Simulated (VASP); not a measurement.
# B17SeN17 (a cell with a defect) in VASP: a series of runs

The runs below take B17SeN17 (a cell with a defect) through single point, with PBE.

All numbers are computed with VASP 6.6.1; they aren't measurements. Logs are shortened: lines on timing, memory, paths and dates and some standing lists are left out, and cuts for length are marked.

### 1 The cell of the first run

The cell holds a defect, 35 atoms: a = 7.465 Å, b = 7.465 Å, c = 6.495 Å, α = 90.00°, β = 90.00°, γ = 120.00°.

### 2 Single point, PBE

Contents of INCAR:

```
PREC     = Accurate       # precision mode
ENCUT    = 520            # plane-wave cutoff, eV
EDIFF    = 1E-7           # SCF threshold, eV
ISMEAR   = -1             # smearing method
SIGMA    = 0.01           # smearing width, eV
LREAL    = Auto         
LASPH    = T              # aspherical terms in the spheres
NELM     = 60             # most SCF steps
ALGO     = Normal         # electronic algorithm
ISIF     = 2              # what is computed and relaxed
LWAVE    = F              # write WAVECAR
LCHARG   = F              # write CHGCAR
GGA      = PE             # functional
NELECT   = 144.0        
NBANDS   = 94             # bands
```

Contents of KPOINTS:

```
Automatic mesh
0
Gamma
  1 1 1
  0.25 0.25 0.25
```

Contents of POSCAR:

```
B17SeN17
1.0
    7.4650312800      0.0000000000      0.0000000000
   -3.7325156400      6.4649067300      0.0000000000
    0.0000000000      0.0000000000      6.4954828800
B N Se
17 17 1
Direct
    0.1578093077      0.3060122657      0.2379057290
    0.1566699319      0.0167569308      0.7221230646
    0.1570372712      0.6386711827      0.2499948864
    0.1782147220      0.3613926020      0.7796433623
    0.1579807307      0.9735536475      0.2320379375
    0.1766125567      0.6905894923      0.7428971192
    0.4911322409      0.3077556025      0.2164119832
    0.5229170091      0.0170184608      0.7201988349
    0.4898950702      0.6382553032      0.2453143924
    0.4904359481      0.9734404688      0.2318973947
    0.5010394279      0.6774573402      0.7913030742
    0.8231447960      0.3061930534      0.2368778944
    0.8389662329      0.0149962649      0.7764599066
    0.8232548174      0.6385438639      0.2426416450
    0.8461878138      0.3608986005      0.7773731333
    0.8235067913      0.9723022117      0.2420349864
    0.8394573072      0.6775260852      0.7915724328
    0.0583335555      0.1316723392      0.7699967565
    0.2669563149      0.1953552887      0.2145144417
    0.0667270154      0.4684154322      0.7442852206
    0.2672287938      0.5275505907      0.2583329324
    0.0625166896      0.7991366308      0.7461939889
    0.2674536150      0.8605578580      0.2306503720
    0.6019163136      0.1956006059      0.2157731822
    0.3854660528      0.4671646543      0.8313232333
    0.6016218252      0.5292691915      0.2440501988
    0.3994187174      0.7985378660      0.7468475240
    0.6007056786      0.8619430794      0.2452668986
    0.7368272210      0.1311590689      0.7654866656
    0.9342259385      0.1949222267      0.2423547808
    0.7466371362      0.4678738299      0.8277838844
    0.9346872428      0.5281268483      0.2530496847
    0.7282861459      0.7934444180      0.7867747352
    0.9349991161      0.8621421212      0.2438389430
    0.4286461639      0.1947384371      0.6320096222
```

Potentials or basis: VASP PAW PBE potentials, release 64 (B, N, Se).

On the command line:

```sh
$ cat potpaw_PBE.64/B/POTCAR potpaw_PBE.64/N/POTCAR potpaw_PBE.64/Se/POTCAR > POTCAR
$ mpirun -np 1 vasp_std > vasp.out
```

OUTCAR:

```text
PREC = Accurate
   ENCUT = 520
   EDIFF = 1E-7
   ISMEAR = -1
   LREAL = Auto
   LASPH = T
   NELM = 60
   ISIF = 2
   GGA = PE
   NELECT = 144.0

 ion  position               nearest neighbor table
   1  0.158  0.306  0.238-  19 1.43  21 1.44  30 1.45
   2  0.157  0.017  0.722-  18 1.41  22 1.42  35 1.88
   3  0.157  0.639  0.250-  21 1.43  32 1.44  23 1.44
   4  0.178  0.361  0.780-  25 1.38  20 1.43  18 1.49
   5  0.158  0.974  0.232-  23 1.44  19 1.44  34 1.44
   6  0.177  0.691  0.743-  20 1.44  22 1.44  27 1.44
[... 16 lines left out ...]
  23  0.267  0.861  0.231-   5 1.44   3 1.44  10 1.44
  24  0.602  0.196  0.216-  12 1.44  10 1.44   7 1.44
  25  0.385  0.467  0.831-   4 1.38  11 1.39
  26  0.602  0.529  0.244-   9 1.43  14 1.43   7 1.44
  27  0.399  0.799  0.747-   8 1.43   6 1.44  11 1.47
  28  0.601  0.862  0.245-  10 1.44  16 1.44   9 1.45
  29  0.737  0.131  0.765-  13 1.41   8 1.41  15 1.49
  30  0.934  0.195  0.242-  12 1.44  16 1.44   1 1.45
  31  0.747  0.468  0.828-  15 1.38  17 1.38
  32  0.935  0.528  0.253-  14 1.44   3 1.44  12 1.44
  33  0.728  0.793  0.787-  13 1.43  17 1.47  11 1.47
  34  0.935  0.862  0.244-  16 1.43   5 1.44  14 1.45
  35  0.429  0.195  0.632-   8 1.88   2 1.88

  LATTYP: Found a hexagonal cell.
 ALAT       =     7.4650312800
 C/A-ratio  =     0.8701213212

  Lattice vectors:

 A1 = (   7.4650312800,   0.0000000000,   0.0000000000)
 A2 = (  -3.7325156400,   6.4649067300,   0.0000000000)
 A3 = (   0.0000000000,   0.0000000000,   6.4954828800)

Analysis of symmetry for initial positions (statically):
=====================================================================
 Subroutine PRICEL returns:
 Original cell was already a primitive cell.

 Routine SETGRP: Setting up the symmetry group for a
 hexagonal supercell.

 Subroutine GETGRP returns: Found  1 space group operations
 (whereof  1 operations were pure point group operations)
 out of a pool of 24 trial point group operations.

The static configuration has the point symmetry C_1 .

Analysis of symmetry for dynamics (positions and initial velocities):
=====================================================================
 Subroutine PRICEL returns:
 Original cell was already a primitive cell.

 Routine SETGRP: Setting up the symmetry group for a
 hexagonal supercell.

 Subroutine GETGRP returns: Found  1 space group operations
 (whereof  1 operations were pure point group operations)
 out of a pool of 24 trial point group operations.

The dynamic configuration has the point symmetry C_1 .

 Subroutine INISYM returns: Found  1 space group operations
 (whereof  1 operations are pure point group operations),
 and found     1 'primitive' translations

----------------------------------------------------------------------------------------

                                     Primitive cell

  volume of cell :     313.4768

  direct lattice vectors                    reciprocal lattice vectors
     7.465031280  0.000000000  0.000000000     0.133957912  0.077340636  0.000000000
    -3.732515640  6.464906730  0.000000000     0.000000000  0.154681273  0.000000000
     0.000000000  0.000000000  6.495482880     0.000000000  0.000000000  0.153953142

  length of vectors
     7.465031280  7.465031281  6.495482880     0.154681273  0.154681273  0.153953142

  position of ions in fractional coordinates (direct lattice)
     0.157809308  0.306012266  0.237905729
     0.156669932  0.016756931  0.722123065
     0.157037271  0.638671183  0.249994886
     0.178214722  0.361392602  0.779643362
     0.157980731  0.973553647  0.232037938
     0.176612557  0.690589492  0.742897119
[... 27 lines left out ...]
     0.934999116  0.862142121  0.243838943
     0.428646164  0.194738437  0.632009622

  ion indices of the primitive-cell ions
   primitive index   ion index
                 1           1
                 2           2
                 3           3
                 4           4
                 5           5
                 6           6
[... 27 lines left out ...]
                34          34
                35          35

----------------------------------------------------------------------------------------

 KPOINTS: Automatic mesh

Automatic generation of k-mesh.
 Grid dimensions read from file:
 generate k-points for:    1    1    1

 Generating k-lattice:

  Cartesian coordinates                     Fractional coordinates (reciprocal lattice)
     0.133957912  0.077340636  0.000000000     1.000000000  0.000000000  0.000000000
     0.000000000  0.154681273  0.000000000     0.000000000  1.000000000  0.000000000
     0.000000000  0.000000000  0.153953142     0.000000000  0.000000000  1.000000000

  Length of vectors
     0.154681273  0.154681273  0.153953142

  Shift w.r.t. Gamma in fractional coordinates (k-lattice)
     0.250000000  0.250000000  0.250000000

 Subroutine IBZKPT returns following result:
 ===========================================

 Found      6 irreducible k-points:

 Following reciprocal coordinates:
            Coordinates               Weight
  0.250000  0.250000  0.250000      2.000000
 -0.250000  0.500000  0.250000      2.000000
  0.500000  0.250000  0.250000      2.000000
 -0.250000 -0.250000  0.250000      2.000000
  0.250000  0.500000  0.250000      2.000000
  0.500000 -0.250000  0.250000      2.000000
   k-points           NKPTS =      6   k-points in BZ     NKDIM =      6   number of bands    NBANDS=     94
   number of dos      NEDOS =    301   number of ions     NIONS =     35
   total plane-waves  NPLWV = 150528
   dimension x,y,z NGX =    56 NGY =   56 NGZ =   48
   dimension x,y,z NGXF=   112 NGYF=  112 NGZF=   96
   ions per type =              17  17   1
   NGX,Y,Z   is equivalent  to a cutoff of  12.47, 12.47, 12.29 a.u.
   NGXF,Y,Z  is equivalent  to a cutoff of  24.94, 24.94, 24.57 a.u.
 SYSTEM =  unknown system
   PREC   = accura    normal or accurate (medium, high low for compatibility)
   ISTART =      0    job   : 0-new  1-cont  2-samecut
   ICHARG =      2    charge: 1-file 2-atom 10-const
   ISPIN  =      1    spin polarized calculation?
   LNONCOLLINEAR =      F non collinear calculations
   LSORBIT =      F    spin-orbit coupling
   LASPH  =      T    aspherical Exc in radial PAW
   ENCUT  =  520.0 eV  38.22 Ry    6.18 a.u.  13.88 13.88 12.08*2*pi/ulx,y,z
   NELM   =     60;   NELMIN=  2; NELMDL= -5     # of ELM steps
   EDIFF  = 0.1E-06   stopping-criterion for ELM
   LREAL  =      T    real-space projection
   EDIFFG = 0.1E-05   stopping-criterion for IOM
   NSW    =      0    number of steps for IOM
   IBRION =     -1    ionic relax: 0-MD 1-quasi-New 2-CG
   NFREE  =      0    steps in history (QN), initial steepest desc. (CG)
   ISIF   =      2    stress and relaxation
   ISYM   =      2    0-nonsym 1-usesym 2-fastsym
   POTIM  = 0.5000    time-step for ionic-motion
   TEBEG  =    0.0;   TEEND  =   0.0 temperature during run
   PSTRESS=    0.0 pullay stress
   NELECT =     144.0000    total number of electrons
   NUPDOWN=      -1.0000    fix difference up-down
   EMIN   =  10.00;   EMAX   =-10.00  energy-range for DOS
   EFERMI =   0.00;   METHOD = LEGACY
   ISMEAR =    -1;   SIGMA  =   0.01  broadening in eV -4-tet -1-fermi 0-gaus
   EFERMI_NEDOS =   21; number of points for ismear=-14 and -15
   IALGO  =     38    algorithm
   IMIX   =      4    mixing-type and parameters
     AMIX     =   0.40;   BMIX     =  1.00
     AMIX_MAG =   1.60;   BMIX_MAG =  1.00
  volume/ion in A,a.u.               =       8.96        60.44
  Fermi-wavevector in a.u.,A,eV,Ry     =   1.263166  2.387038 21.709310  1.595589
  Thomas-Fermi vector in A             =   2.396537
   LORBIT       =      0    0 simple, 1 ext, 2 COOP (PROOUT), +10 PAW based schemes
   GGA     = PE    functional components
   LHFCALC =     F    Hartree Fock is set to
   AEXX    =    0.0000 exact exchange contribution
   IVDW    =     0    specifies the selected vdW correction
   LEPSILON=     F    determine dielectric tensor
   LRPA    =     F    only Hartree local field effects (RPA)
 non-spin polarized calculation
  energy-cutoff  :      520.00
  volume of cell :      313.48
 maximum number of plane-waves:      8452
   NGX = 27   NGY = 27   NGZ = 25

 number of electron     143.9999996 magnetization

 Free energy of the ion-electron system (eV)
  ---------------------------------------------------
  ext. energy  EPLUGINS =         0.00000000
  ---------------------------------------------------
  free energy    TOTEN  =      -285.28050844 eV

  energy without entropy =     -285.28050844  energy(sigma->0) =     -285.28050844

 E-fermi :   5.3227     XC(G=0): -10.4498

 val. band max:        5.0168972458   @ k =   0.5000  -0.2500   0.2500
 cond. band min:       6.5836634518   @ k =   0.5000  -0.2500   0.2500
 fundamental gap:      1.5667662060
 Fermi energy:         5.3227116061

 k-point     1 :       0.2500    0.2500    0.2500
  band No.  band energies     occupation
      1     -15.3840      2.00000
      2     -14.8869      2.00000
      3     -14.8284      2.00000
      4     -14.0564      2.00000
      5     -13.6672      2.00000
      6     -13.4845      2.00000
[... 76 lines left out ...]
     83       9.4235      0.00000
     84       9.7279      0.00000

 k-point     2 :      -0.2500    0.5000    0.2500
  band No.  band energies     occupation
      1     -15.3849      2.00000
      2     -14.8868      2.00000
      3     -14.8281      2.00000
      4     -14.0556      2.00000
      5     -13.6706      2.00000
      6     -13.4815      2.00000
[... 76 lines left out ...]
     83       9.4307      0.00000
     84       9.7498      0.00000

 k-point     3 :       0.5000    0.2500    0.2500
  band No.  band energies     occupation
      1     -15.3841      2.00000
      2     -14.8863      2.00000
      3     -14.8294      2.00000
      4     -14.0727      2.00000
      5     -13.6395      2.00000
      6     -13.4862      2.00000
[... 76 lines left out ...]
     83       9.5707      0.00000
     84       9.6338      0.00000

 k-point     4 :      -0.2500   -0.2500    0.2500
  band No.  band energies     occupation
      1     -15.3835      2.00000
      2     -14.8869      2.00000
      3     -14.8296      2.00000
      4     -14.0561      2.00000
      5     -13.6674      2.00000
      6     -13.4827      2.00000
[... 76 lines left out ...]
     83       9.5775      0.00000
     84       9.6848      0.00000

 k-point     5 :       0.2500    0.5000    0.2500
  band No.  band energies     occupation
      1     -15.3844      2.00000
      2     -14.8868      2.00000
      3     -14.8292      2.00000
      4     -14.0554      2.00000
      5     -13.6709      2.00000
      6     -13.4796      2.00000
[... 76 lines left out ...]
     83       9.5898      0.00000
     84       9.6935      0.00000

 k-point     6 :       0.5000   -0.2500    0.2500
  band No.  band energies     occupation
      1     -15.3841      2.00000
      2     -14.8864      2.00000
      3     -14.8293      2.00000
      4     -14.0727      2.00000
      5     -13.6396      2.00000
      6     -13.4861      2.00000
[... 76 lines left out ...]
     83       9.5545      0.00000
     84       9.6541      0.00000
 [bands above 84 left out]

------------------------ aborting loop because EDIFF is reached ----------------------------------------

  FORCE on cell =-STRESS in cart. coord.  units (eV):
  Direction    XX          YY          ZZ          XY          YZ          ZX
  --------------------------------------------------------------------------------------
  -------------------------------------------------------------------------------------
  Total       54.9259261     35.9571676     29.6198264     -0.5681738     -0.4783191      0.0233967
  in kB      280.7259968    183.7768141    151.3867108     -2.9039320     -2.4446852      0.1195805
  external PRESSURE =     205.2965072 kB  Pullay stress =       0.0000000 kB

 VOLUME and BASIS-vectors are now :
 -----------------------------------------------------------------------------
  energy-cutoff  :      520.00
  volume of cell :      313.48
      direct lattice vectors                 reciprocal lattice vectors
     7.465031280  0.000000000  0.000000000     0.133957912  0.077340636  0.000000000
    -3.732515640  6.464906730  0.000000000     0.000000000  0.154681273  0.000000000
     0.000000000  0.000000000  6.495482880     0.000000000  0.000000000  0.153953142

 POSITION                                       TOTAL-FORCE (eV/Angst)
 -----------------------------------------------------------------------------------
      0.03586      1.97834      1.54531        -0.178966      0.077754     -0.011127
      1.10700      0.10833      4.69054         0.037218      0.010757      0.057230
     -1.21156      4.12895      1.62384        -0.173322      0.135378      0.003390
     -0.01853      2.33637      5.06416         0.262374     -0.132177      0.091159
     -2.45447      6.29393      1.50720        -0.125641      0.063216     -0.055070
     -1.25922      4.46460      4.82548         0.100090     -0.127952      0.001638
[... 27 lines left out ...]
      3.76184      5.57367      1.58385         0.154578     -0.102367      0.027458
      2.47299      1.25897      4.10521        -0.020665      0.064728     -0.122678
 -----------------------------------------------------------------------------------
    total drift:                               -0.002083     -0.008903      0.000833

  FREE ENERGIE OF THE ION-ELECTRON SYSTEM (eV)
  ---------------------------------------------------
  free  energy   TOTEN  =      -285.2805084361 eV

  energy  without entropy=     -285.2805084361  energy(sigma->0) =     -285.28050844
```

Wall time 5.3 min (1 thread of Intel Xeon Platinum 8259CL at 2.50GHz (Skylake/Cascade Lake), shared host); peak memory 0.44 GiB.

What came out:

```
Free energy   : -285.2805 eV
Largest force : 0.350 eV/Å
```

Forces in eV/Å, atoms in the order of the input:
```
B   -0.179  0.078 -0.011
B    0.037  0.011  0.057
B   -0.173  0.135  0.003
B    0.262 -0.132  0.091
B   -0.126  0.063 -0.055
B    0.100 -0.128  0.002
B   -0.177  0.119  0.022
B    0.006 -0.254  0.100
B   -0.155  0.101  0.035
B   -0.170  0.119  0.011
B    0.105 -0.207  0.102
B   -0.179  0.090  0.003
B    0.144 -0.029 -0.077
B   -0.136  0.097  0.044
B    0.184 -0.080 -0.026
B   -0.174  0.078 -0.008
B   -0.044  0.044 -0.073
N   -0.121 -0.017 -0.027
N    0.197 -0.058  0.021
N   -0.309  0.140  0.085
N    0.184 -0.034 -0.086
N    0.019  0.014  0.052
N    0.087 -0.098  0.006
N    0.207 -0.122  0.010
N   -0.091  0.136 -0.134
N    0.133 -0.108 -0.019
N   -0.070  0.270 -0.048
N    0.195 -0.072  0.003
N   -0.054  0.166  0.014
N    0.171 -0.071 -0.013
N   -0.117 -0.123  0.001
N    0.109 -0.102  0.013
N    0.002  0.011 -0.003
N    0.155 -0.102  0.027
Se  -0.021  0.065 -0.123
```

Caveat: the cell carries a net charge on a neutralising background, which shifts energy and pressure; the cell is charged against a uniform background, so pressure and absolute levels hang on convention.

[end of part 1 of 3]
